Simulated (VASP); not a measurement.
# SrTiO3 (Pm-3m) in VASP: settings compared, part 2 of 2

VASP 6.6.1. Earlier steps stand in the parts before.

## 3. Single point, PBE-based global hybrid with 35 % exact exchange

File POSCAR:

```
SrTiO3
1.0
    3.9052800000      0.0000000000      0.0000000000
    0.0000000000      3.9052800000      0.0000000000
    0.0000000000      0.0000000000      3.9052800000
Sr Ti O
1 1 3
Direct
    0.5000000000      0.5000000000      0.5000000000
    0.0000000000      0.0000000000      0.0000000000
    0.5000000000      0.0000000000      0.0000000000
    0.0000000000      0.5000000000      0.0000000000
    0.0000000000      0.0000000000      0.5000000000
```

File INCAR.step1:

```
PREC = Accurate ; ENCUT = 520
EDIFF = 1E-5 ; ISMEAR = 0
SIGMA = 0.01 ; LREAL = F
LASPH = T ; NELM = 80
ALGO = Normal ; ISIF = 2
LWAVE = T ; LCHARG = F
NBANDS = 28 ; GGA = PE
LUSENCCL = F
```

File INCAR.step2:

```
PREC = Accurate ; ENCUT = 520
EDIFF = 1E-7 ; ISMEAR = 0
SIGMA = 0.01 ; LREAL = F
LASPH = T ; NELM = 80
ALGO = Normal ; ISIF = 2
LWAVE = F ; LCHARG = F
GGA = PE ; LHFCALC = T
AEXX = 0.35 ; PRECFOCK = Fast
NBANDS = 28 ; ISTART = 1
LUSENCCL = F
```

File KPOINTS:

```
regular mesh
0
Gamma
  4 4 4
```

Potentials or basis: VASP PAW PBE potentials, release 64 (Sr_sv, Ti_sv, O).

On the command line:

```console
$ cat potpaw_PBE.64/Sr_sv/POTCAR potpaw_PBE.64/Ti_sv/POTCAR potpaw_PBE.64/O/POTCAR > POTCAR
$ cp INCAR.step1 INCAR
$ mpirun -np 1 vasp_std > vasp.out
$ cp INCAR.step2 INCAR
$ mpirun -np 1 vasp_std > vasp.out
```

OUTCAR:

```text
PREC = Accurate
   ENCUT = 520
   EDIFF = 1E-7
   ISMEAR = 0
   LREAL = F
   LASPH = T
   NELM = 80
   ISIF = 2
   GGA = PE
   LHFCALC = T
   AEXX = 0.35
   PRECFOCK = Fast
   ISTART = 1

 ion  position               nearest neighbor table
   1  0.500  0.500  0.500-   3 2.76   4 2.76   5 2.76   3 2.76   4 2.76   3 2.76   5 2.76   3 2.76
                             4 2.76   5 2.76   4 2.76   5 2.76   2 3.38   2 3.38   2 3.38   2 3.38
   2  0.000  0.000  0.000-   3 1.95   4 1.95   5 1.95   5 1.95   4 1.95   3 1.95   1 3.38   1 3.38
                             1 3.38   1 3.38   1 3.38   1 3.38   1 3.38   1 3.38
   3  0.500  0.000  0.000-   2 1.95   2 1.95   1 2.76   1 2.76   1 2.76   1 2.76
   4  0.000  0.500  0.000-   2 1.95   2 1.95   1 2.76   1 2.76   1 2.76   1 2.76
   5  0.000  0.000  0.500-   2 1.95   2 1.95   1 2.76   1 2.76   1 2.76   1 2.76

  LATTYP: Found a simple cubic cell.
 ALAT       =     3.9052800000

  Lattice vectors:

 A1 = (   3.9052800000,   0.0000000000,   0.0000000000)
 A2 = (   0.0000000000,   3.9052800000,   0.0000000000)
 A3 = (   0.0000000000,   0.0000000000,   3.9052800000)

Analysis of symmetry for initial positions (statically):
=====================================================================
 Subroutine PRICEL returns:
 Original cell was already a primitive cell.

 Routine SETGRP: Setting up the symmetry group for a
 simple cubic supercell.

 Subroutine GETGRP returns: Found 48 space group operations
 (whereof 48 operations were pure point group operations)
 out of a pool of 48 trial point group operations.

The static configuration has the point symmetry O_h .

Analysis of symmetry for dynamics (positions and initial velocities):
=====================================================================
 Subroutine PRICEL returns:
 Original cell was already a primitive cell.

 Routine SETGRP: Setting up the symmetry group for a
 simple cubic supercell.

 Subroutine GETGRP returns: Found 48 space group operations
 (whereof 48 operations were pure point group operations)
 out of a pool of 48 trial point group operations.

The dynamic configuration has the point symmetry O_h .

 Subroutine INISYM returns: Found 48 space group operations
 (whereof 48 operations are pure point group operations),
 and found     1 'primitive' translations

----------------------------------------------------------------------------------------

                                     Primitive cell

  volume of cell :      59.5603

  direct lattice vectors                    reciprocal lattice vectors
     3.905280000  0.000000000  0.000000000     0.256063586  0.000000000  0.000000000
     0.000000000  3.905280000  0.000000000     0.000000000  0.256063586  0.000000000
     0.000000000  0.000000000  3.905280000     0.000000000  0.000000000  0.256063586

  length of vectors
     3.905280000  3.905280000  3.905280000     0.256063586  0.256063586  0.256063586

  position of ions in fractional coordinates (direct lattice)
     0.500000000  0.500000000  0.500000000
[... 47 lines left out ...]
  0.250000  0.250000  0.250000      8.000000
  0.500000  0.250000  0.250000     12.000000
  0.500000  0.500000  0.250000      6.000000
  0.500000  0.500000  0.500000      1.000000
   k-points           NKPTS =     10   k-points in BZ     NKDIM =     64   number of bands    NBANDS=     28
   number of dos      NEDOS =    301   number of ions     NIONS =      5
   total plane-waves  NPLWV =  27000
   dimension x,y,z NGX =    30 NGY =   30 NGZ =   30
   dimension x,y,z NGXF=    60 NGYF=   60 NGZF=   60
   ions per type =               1   1   3
   NGX,Y,Z   is equivalent  to a cutoff of  12.77, 12.77, 12.77 a.u.
   NGXF,Y,Z  is equivalent  to a cutoff of  25.54, 25.54, 25.54 a.u.
 SYSTEM =  unknown system
   PREC   = accura    normal or accurate (medium, high low for compatibility)
   ISTART =      1    job   : 0-new  1-cont  2-samecut
   ICHARG =      0    charge: 1-file 2-atom 10-const
   ISPIN  =      1    spin polarized calculation?
   LNONCOLLINEAR =      F non collinear calculations
   LSORBIT =      F    spin-orbit coupling
   LASPH  =      T    aspherical Exc in radial PAW
   ENCUT  =  520.0 eV  38.22 Ry    6.18 a.u.   7.26  7.26  7.26*2*pi/ulx,y,z
   NELM   =     80;   NELMIN=  2; NELMDL=  0     # of ELM steps
   EDIFF  = 0.1E-06   stopping-criterion for ELM
   LREAL  =      F    real-space projection
   EDIFFG = 0.1E-05   stopping-criterion for IOM
   NSW    =      0    number of steps for IOM
   IBRION =     -1    ionic relax: 0-MD 1-quasi-New 2-CG
   NFREE  =      0    steps in history (QN), initial steepest desc. (CG)
   ISIF   =      2    stress and relaxation
   ISYM   =      3    0-nonsym 1-usesym 2-fastsym
   POTIM  = 0.5000    time-step for ionic-motion
   TEBEG  =    0.0;   TEEND  =   0.0 temperature during run
   PSTRESS=    0.0 pullay stress
   NELECT =      40.0000    total number of electrons
   NUPDOWN=      -1.0000    fix difference up-down
   EMIN   =  10.00;   EMAX   =-10.00  energy-range for DOS
   EFERMI =   0.00;   METHOD = LEGACY
   ISMEAR =     0;   SIGMA  =   0.01  broadening in eV -4-tet -1-fermi 0-gaus
   EFERMI_NEDOS =   21; number of points for ismear=-14 and -15
   IALGO  =     38    algorithm
   IMIX   =      1    mixing-type and parameters
     AMIX     =   0.40;   BMIX     =  1.00
     AMIX_MAG =   1.60;   BMIX_MAG =  1.00
  volume/ion in A,a.u.               =      11.91        80.39
  Fermi-wavevector in a.u.,A,eV,Ry     =   1.433648  2.709203 27.964703  2.055348
  Thomas-Fermi vector in A             =   2.553143
   LORBIT       =      0    0 simple, 1 ext, 2 COOP (PROOUT), +10 PAW based schemes
   GGA     = PE    functional components
   LHFCALC =     T    Hartree Fock is set to
   PRECFOCK=fast      Normal, Fast or Accurate (Low or Medium for compatibility)
   ENCUT4O =  -1.0   cutoff for four orbital integrals eV
   NKREDX  =     1    reduce k-point grid by
   NKREDY  =     1    reduce k-point grid by
   NKREDZ  =     1    reduce k-point grid by
   AEXX    =    0.3500 exact exchange contribution
   HFSCREEN=    0.0000 screening length (either q_TF or 0.3 A-1)
   HFSCREENC=   0.0000 screening length for correlation (either q_TF or 0.3 A-1)
   ENCUTFOCK=  -1.0 apply spherical cutoff to Coloumb kernel
   IVDW    =     0    specifies the selected vdW correction
   LEPSILON=     F    determine dielectric tensor
   LRPA    =     F    only Hartree local field effects (RPA)
 non-spin polarized calculation
 Gauss-broadening in eV      SIGMA  =   0.01
  energy-cutoff  :      520.00
  volume of cell :       59.56
 maximum number of plane-waves:      1628
 NGX is ok and might be reduce to    30
  NGX = 16; NGY = 16; NGZ = 16

 number of electron      40.0000005 magnetization

 Free energy of the ion-electron system (eV)
  ---------------------------------------------------
  ext. energy  EPLUGINS =         0.00000000
  ---------------------------------------------------
  free energy    TOTEN  =       -56.03384823 eV

  energy without entropy =      -56.03384823  energy(sigma->0) =      -56.03384823

 E-fermi :   2.2253     XC(G=0):  -7.8996

 val. band max:        2.1453413146   @ k =   0.5000   0.5000   0.5000
 cond. band min:       7.1623500242   @ k =   0.0000   0.0000   0.0000
 fundamental gap:      5.0170087095
 Fermi energy:         2.2252927063

 k-point     1 :       0.0000    0.0000    0.0000
  band No.  band energies     occupation
      1     -60.4614      2.00000
      2     -34.3587      2.00000
      3     -34.3587      2.00000
      4     -34.3587      2.00000
      5     -33.2911      2.00000
      6     -17.6592      2.00000
[... 299 lines left out ...]
     27      14.3248      0.00000
     28      14.3248      0.00000

------------------------ aborting loop because EDIFF is reached ----------------------------------------

  FORCE on cell =-STRESS in cart. coord.  units (eV):
  Direction    XX          YY          ZZ          XY          YZ          ZX
  --------------------------------------------------------------------------------------
  -------------------------------------------------------------------------------------
  Total       -1.2343841     -1.2343841     -1.2343841     -0.0000000      0.0000000     -0.0000000
  in kB      -33.2050683    -33.2050683    -33.2050683     -0.0000000      0.0000000     -0.0000000
  external PRESSURE =     -33.2050683 kB  Pullay stress =       0.0000000 kB

 VOLUME and BASIS-vectors are now :
 -----------------------------------------------------------------------------
  energy-cutoff  :      520.00
  volume of cell :       59.56
      direct lattice vectors                 reciprocal lattice vectors
     3.905280000  0.000000000  0.000000000     0.256063586  0.000000000  0.000000000
     0.000000000  3.905280000  0.000000000     0.000000000  0.256063586  0.000000000
     0.000000000  0.000000000  3.905280000     0.000000000  0.000000000  0.256063586

 POSITION                                       TOTAL-FORCE (eV/Angst)
 -----------------------------------------------------------------------------------
      1.95264      1.95264      1.95264         0.000000      0.000000      0.000000
      0.00000      0.00000      0.00000         0.000000      0.000000      0.000000
      1.95264      0.00000      0.00000         0.000000      0.000000      0.000000
      0.00000      1.95264      0.00000         0.000000      0.000000      0.000000
      0.00000      0.00000      1.95264         0.000000      0.000000      0.000000
 -----------------------------------------------------------------------------------
    total drift:                               -0.000000     -0.000001     -0.000001

  FREE ENERGIE OF THE ION-ELECTRON SYSTEM (eV)
  ---------------------------------------------------
  free  energy   TOTEN  =       -56.0338482337 eV

  energy  without entropy=      -56.0338482337  energy(sigma->0) =      -56.03384823
```

It took 3.2 min on 1 × NVIDIA H100 80GB with 1 thread of AMD EPYC 7R13 (Zen 3), shared host; peak memory 1.2 GiB.

Results:

```yaml
Free_energy: -56.0338 eV
Pressure: -3.3 GPa
Band_gap_on_the_k_mesh: 5.02 eV (least direct gap 5.40 eV)
```

Levels at points of the mesh, in eV from the valence-band top:
| k point | band 16 | band 17 | band 18 | band 19 | band 20 | band 21 | band 22 | band 23 | band 24 | band 25 |
| --- | --- | --- | --- | --- | --- | --- | --- | --- | --- | --- |
| (0.00, 0.00, 0.00) | -1.29 | -1.29 | -0.38 | -0.38 | -0.38 | 5.02 | 5.02 | 5.02 | 7.43 | 7.43 |
| (0.50, 0.00, 0.00) | -2.57 | -2.57 | -2.14 | -0.82 | -0.82 | 5.22 | 7.23 | 7.23 | 7.45 | 9.95 |
| (0.50, 0.50, 0.00) | -3.11 | -2.05 | -1.77 | -1.77 | -0.10 | 7.25 | 7.25 | 7.86 | 8.56 | 11.55 |
| (0.50, 0.50, 0.50) | -4.17 | -4.17 | 0.00 | 0.00 | 0.00 | 8.11 | 8.11 | 8.11 | 10.44 | 10.44 |

Caveat: the cell stands under tension; the PAW data sets were made with another functional, which shifts forces and pressure a little. A k mesh can miss the band edges.
